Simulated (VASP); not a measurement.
# BaTe (Fm-3m) in VASP: a series of runs, part 2 of 2

VASP 6.6.1. The steps go on from the part before.

**3. Relaxation of cell and atoms, PBE**

File INCAR:

```
ALGO     = Normal         # electronic algorithm
EDIFF    = 1E-6           # SCF threshold, eV
EDIFFG   = -0.005         # ionic threshold
ENCUT    = 600            # plane-wave cutoff, eV
GGA      = PE             # functional
IBRION   = 2              # ionic algorithm
ISIF     = 3              # what is computed and relaxed
ISMEAR   = 0              # smearing method
LASPH    = T              # aspherical terms in the spheres
LCHARG   = F              # write CHGCAR
LREAL    = F              # projectors in reciprocal space
LWAVE    = F              # write WAVECAR
NELM     = 100            # most SCF steps
NSW      = 100            # ionic steps
PREC     = Accurate       # precision mode
SIGMA    = 0.02           # smearing width, eV
```

File KPOINTS:

```
k-points
0
Gamma
  8 8 8
```

File POSCAR:

```
BaTe
1.0
    0.0000000000      3.5310258575      3.5310258575
    3.5310258575      0.0000000000      3.5310258575
    3.5310258575      3.5310258575      0.0000000000
Ba Te
1 1
Direct
    0.0000000000      0.0000000000      0.0000000000
    0.5000000000      0.5000000000      0.5000000000
```

Potentials or basis: VASP PAW PBE potentials, release 64 (Ba_sv, Te).

On the command line:

```bash
$ cat potpaw_PBE.64/Ba_sv/POTCAR potpaw_PBE.64/Te/POTCAR > POTCAR
$ mpirun -np 1 vasp_std > vasp.out
```

OUTCAR:

```text
EDIFF = 1E-6
   EDIFFG = -0.005
   ENCUT = 600
   GGA = PE
   IBRION = 2
   ISIF = 3
   ISMEAR = 0
   LASPH = T
   LREAL = F
   NELM = 100
   NSW = 100
   PREC = Accurate

 ion  position               nearest neighbor table
   1  0.000  0.000  0.000-   2 3.53   2 3.53   2 3.53   2 3.53   2 3.53   2 3.53
   2  0.500  0.500  0.500-   1 3.53   1 3.53   1 3.53   1 3.53   1 3.53   1 3.53

  LATTYP: Found a face centered cubic cell.
 ALAT       =     7.0620517150

  Lattice vectors:

 A1 = (   0.0000000000,   3.5310258575,   3.5310258575)
 A2 = (   3.5310258575,   0.0000000000,   3.5310258575)
 A3 = (   3.5310258575,   3.5310258575,   0.0000000000)

Analysis of symmetry for initial positions (statically):
=====================================================================
 Subroutine PRICEL returns:
 Original cell was already a primitive cell.

 Routine SETGRP: Setting up the symmetry group for a
 face centered cubic supercell.

 Subroutine GETGRP returns: Found 48 space group operations
 (whereof 48 operations were pure point group operations)
 out of a pool of 48 trial point group operations.

The static configuration has the point symmetry O_h .

Analysis of symmetry for dynamics (positions and initial velocities):
=====================================================================
 Subroutine PRICEL returns:
 Original cell was already a primitive cell.

 Routine SETGRP: Setting up the symmetry group for a
 face centered cubic supercell.

 Subroutine GETGRP returns: Found 48 space group operations
 (whereof 48 operations were pure point group operations)
 out of a pool of 48 trial point group operations.

The dynamic configuration has the point symmetry O_h .

 Subroutine INISYM returns: Found 48 space group operations
 (whereof 48 operations are pure point group operations),
 and found     1 'primitive' translations

----------------------------------------------------------------------------------------

                                     Primitive cell

  volume of cell :      88.0507

  direct lattice vectors                    reciprocal lattice vectors
     0.000000000  3.531025857  3.531025857    -0.141601908  0.141601908  0.141601908
     3.531025857  0.000000000  3.531025857     0.141601908 -0.141601908  0.141601908
     3.531025857  3.531025857  0.000000000     0.141601908  0.141601908 -0.141601908

  length of vectors
     4.993624657  4.993624657  4.993624657     0.245261700  0.245261700  0.245261700

  position of ions in fractional coordinates (direct lattice)
     0.000000000  0.000000000  0.000000000
     0.500000000  0.500000000  0.500000000

  ion indices of the primitive-cell ions
   primitive index   ion index
                 1           1
                 2           2

----------------------------------------------------------------------------------------

 KPOINTS: k-points

Automatic generation of k-mesh.
 Grid dimensions read from file:
 generate k-points for:    8    8    8

 Generating k-lattice:

  Cartesian coordinates                     Fractional coordinates (reciprocal lattice)
    -0.017700239  0.017700239  0.017700239     0.125000000  0.000000000  0.000000000
     0.017700239 -0.017700239  0.017700239     0.000000000  0.125000000  0.000000000
     0.017700239  0.017700239 -0.017700239     0.000000000  0.000000000  0.125000000
[... 46 lines left out ...]
   NGXF,Y,Z  is equivalent  to a cutoff of  26.63, 26.63, 26.63 a.u.
 SYSTEM =  unknown system
   PREC   = accura    normal or accurate (medium, high low for compatibility)
   ISTART =      0    job   : 0-new  1-cont  2-samecut
   ICHARG =      2    charge: 1-file 2-atom 10-const
   ISPIN  =      1    spin polarized calculation?
   LNONCOLLINEAR =      F non collinear calculations
   LSORBIT =      F    spin-orbit coupling
   LASPH  =      T    aspherical Exc in radial PAW
   ENCUT  =  600.0 eV  44.10 Ry    6.64 a.u.   9.97  9.97  9.97*2*pi/ulx,y,z
   NELM   =    100;   NELMIN=  2; NELMDL= -5     # of ELM steps
   EDIFF  = 0.1E-05   stopping-criterion for ELM
   LREAL  =      F    real-space projection
   EDIFFG = -.5E-02   stopping-criterion for IOM
   NSW    =    100    number of steps for IOM
   IBRION =      2    ionic relax: 0-MD 1-quasi-New 2-CG
   NFREE  =      1    steps in history (QN), initial steepest desc. (CG)
   ISIF   =      3    stress and relaxation
   ISYM   =      2    0-nonsym 1-usesym 2-fastsym
   POTIM  = 0.5000    time-step for ionic-motion
   TEBEG  =    0.0;   TEEND  =   0.0 temperature during run
   PSTRESS=    0.0 pullay stress
   NELECT =      16.0000    total number of electrons
   NUPDOWN=      -1.0000    fix difference up-down
   EMIN   =  10.00;   EMAX   =-10.00  energy-range for DOS
   EFERMI =   0.00;   METHOD = LEGACY
   ISMEAR =     0;   SIGMA  =   0.02  broadening in eV -4-tet -1-fermi 0-gaus
   EFERMI_NEDOS =   21; number of points for ismear=-14 and -15
   IALGO  =     38    algorithm
   IMIX   =      4    mixing-type and parameters
     AMIX     =   0.40;   BMIX     =  1.00
     AMIX_MAG =   1.60;   BMIX_MAG =  1.00
  volume/ion in A,a.u.               =      44.03       297.10
  Fermi-wavevector in a.u.,A,eV,Ry     =   0.927265  1.752277 11.698570  0.859821
  Thomas-Fermi vector in A             =   2.053316
   LORBIT       =      0    0 simple, 1 ext, 2 COOP (PROOUT), +10 PAW based schemes
   GGA     = PE    functional components
   LHFCALC =     F    Hartree Fock is set to
   AEXX    =    0.0000 exact exchange contribution
   IVDW    =     0    specifies the selected vdW correction
   LEPSILON=     F    determine dielectric tensor
   LRPA    =     F    only Hartree local field effects (RPA)
 conjugate gradient relaxation of ions
 non-spin polarized calculation
 Gauss-broadening in eV      SIGMA  =   0.02
  energy-cutoff  :      600.00
  volume of cell :       88.05
 maximum number of plane-waves:      2954
   NGX = 19   NGY = 19   NGZ = 19

--------------------------------------- Ionic step        1  -------------------------------------------

 number of electron      16.0000000 magnetization

 Free energy of the ion-electron system (eV)
  ---------------------------------------------------
  ext. energy  EPLUGINS =         0.00000000
  ---------------------------------------------------
  free energy    TOTEN  =        -8.62876176 eV

  energy without entropy =       -8.62876176  energy(sigma->0) =       -8.62876176

------------------------ aborting loop because EDIFF is reached ----------------------------------------

  FORCE on cell =-STRESS in cart. coord.  units (eV):
  Direction    XX          YY          ZZ          XY          YZ          ZX
  --------------------------------------------------------------------------------------
  -------------------------------------------------------------------------------------
  Total        0.1832353      0.1832353      0.1832353      0.0000000     -0.0000000     -0.0000000
  in kB        3.3341644      3.3341644      3.3341644      0.0000000     -0.0000000     -0.0000000
  external PRESSURE =       3.3341644 kB  Pullay stress =       0.0000000 kB
[... 59 lines left out ...]
--------------------------------------- Ionic step        3  -------------------------------------------

 number of electron      16.0000000 magnetization

 Free energy of the ion-electron system (eV)
  ---------------------------------------------------
  ext. energy  EPLUGINS =         0.00000000
  ---------------------------------------------------
  free energy    TOTEN  =        -8.62978868 eV

  energy without entropy =       -8.62978868  energy(sigma->0) =       -8.62978868

 E-fermi :   2.1878     XC(G=0):  -8.0960

 val. band max:        2.0442990121   @ k =   0.0000   0.0000   0.0000
 cond. band min:       3.6425523192   @ k =   0.5000   0.5000   0.0000
 fundamental gap:      1.5982533070
 Fermi energy:         2.1878256437

 k-point     1 :       0.0000    0.0000    0.0000
  band No.  band energies     occupation
      1     -25.0753      2.00000
      2     -10.2185      2.00000
      3     -10.2185      2.00000
      4     -10.2185      2.00000
      5      -7.4153      2.00000
      6       2.0443      2.00000
      7       2.0443      2.00000
      8       2.0443      2.00000
      9       4.8114      0.00000
     10       4.9909      0.00000
     11       4.9909      0.00000
     12       4.9909      0.00000
[... 331 lines left out ...]
 k-point    24 :      -0.3750    0.2500    0.1250
  band No.  band energies     occupation
      1     -25.0629      2.00000
      2     -10.4894      2.00000
      3     -10.2868      2.00000
      4     -10.2521      2.00000
      5      -6.9156      2.00000
      6       0.3017      2.00000
      7       1.0578      2.00000
      8       1.0963      2.00000
      9       5.7142      0.00000
     10       5.9755      0.00000
     11       7.1521      0.00000
     12       7.3763      0.00000

 [... further k-points ...]
[... 5 lines left out ...]
  --------------------------------------------------------------------------------------
  -------------------------------------------------------------------------------------
  Total        0.0035693      0.0035693      0.0035693      0.0000000      0.0000000     -0.0000000
  in kB        0.0642241      0.0642241      0.0642241      0.0000000      0.0000000     -0.0000000
  external PRESSURE =       0.0642241 kB  Pullay stress =       0.0000000 kB
[... 17 lines left out ...]
  FREE ENERGIE OF THE ION-ELECTRON SYSTEM (eV)
  ---------------------------------------------------
  free  energy   TOTEN  =        -8.6297886760 eV

  energy  without entropy=       -8.6297886760  energy(sigma->0) =       -8.62978868

 reached required accuracy - stopping structural energy minimisation
```

Wall time 73 s (1 thread of Intel Xeon Platinum 8488C (Sapphire Rapids), shared host); peak memory 0.26 GiB.

What came out:

* Free energy: -8.6298 eV
* Relaxed volume: 44.52 Å³/atom
* Relaxed cell: a = 5.012 Å, b = 5.012 Å, c = 5.012 Å, α = 60.00°, β = 60.00°, γ = 60.00°
* Space group after relaxing (to 0.05 Å): Fm-3m (No. 225)
* Energy gained by relaxing: 0.5 meV/atom
* Ionic steps: 3
* Pressure after relaxing: 0.0 GPa
* Band gap on the k mesh: 1.60 eV, indirect (least direct gap 1.98 eV)

Step by step:
```csv
step,energy change (eV),largest force (eV/Å),pressure (GPa),volume (Å³)
1,0.0000,0.0000,0.33,88.05
2,-0.0010,0.0000,-0.06,89.22
3,-0.0010,0.0000,0.01,89.04
```

Final structure:
```
Ba Te
1.0
     0.00000    3.54425    3.54425
     3.54425    0.00000    3.54425
     3.54425    3.54425    0.00000
Ba Te
1 1
Direct
  0.00000 0.00000 0.00000
  0.50000 0.50000 0.50000
```

Levels at points of the mesh, in eV from the valence-band top:
| k point | band 4 | band 5 | band 6 | band 7 | band 8 | band 9 | band 10 | band 11 | band 12 |
| --- | --- | --- | --- | --- | --- | --- | --- | --- | --- |
| (0.00, 0.00, 0.00) | -12.26 | -9.46 | 0.00 | 0.00 | 0.00 | 2.77 | 2.95 | 2.95 | 2.95 |
| (0.50, 0.00, 0.00) | -12.27 | -8.83 | -2.14 | -1.06 | -1.06 | 4.14 | 4.66 | 4.81 | 4.81 |
| (0.50, 0.50, 0.00) | -12.33 | -9.26 | -1.12 | -0.38 | -0.38 | 1.60 | 4.37 | 4.48 | 5.42 |

Caveat: spin-orbit coupling is left out, which moves the levels of the heavy elements.
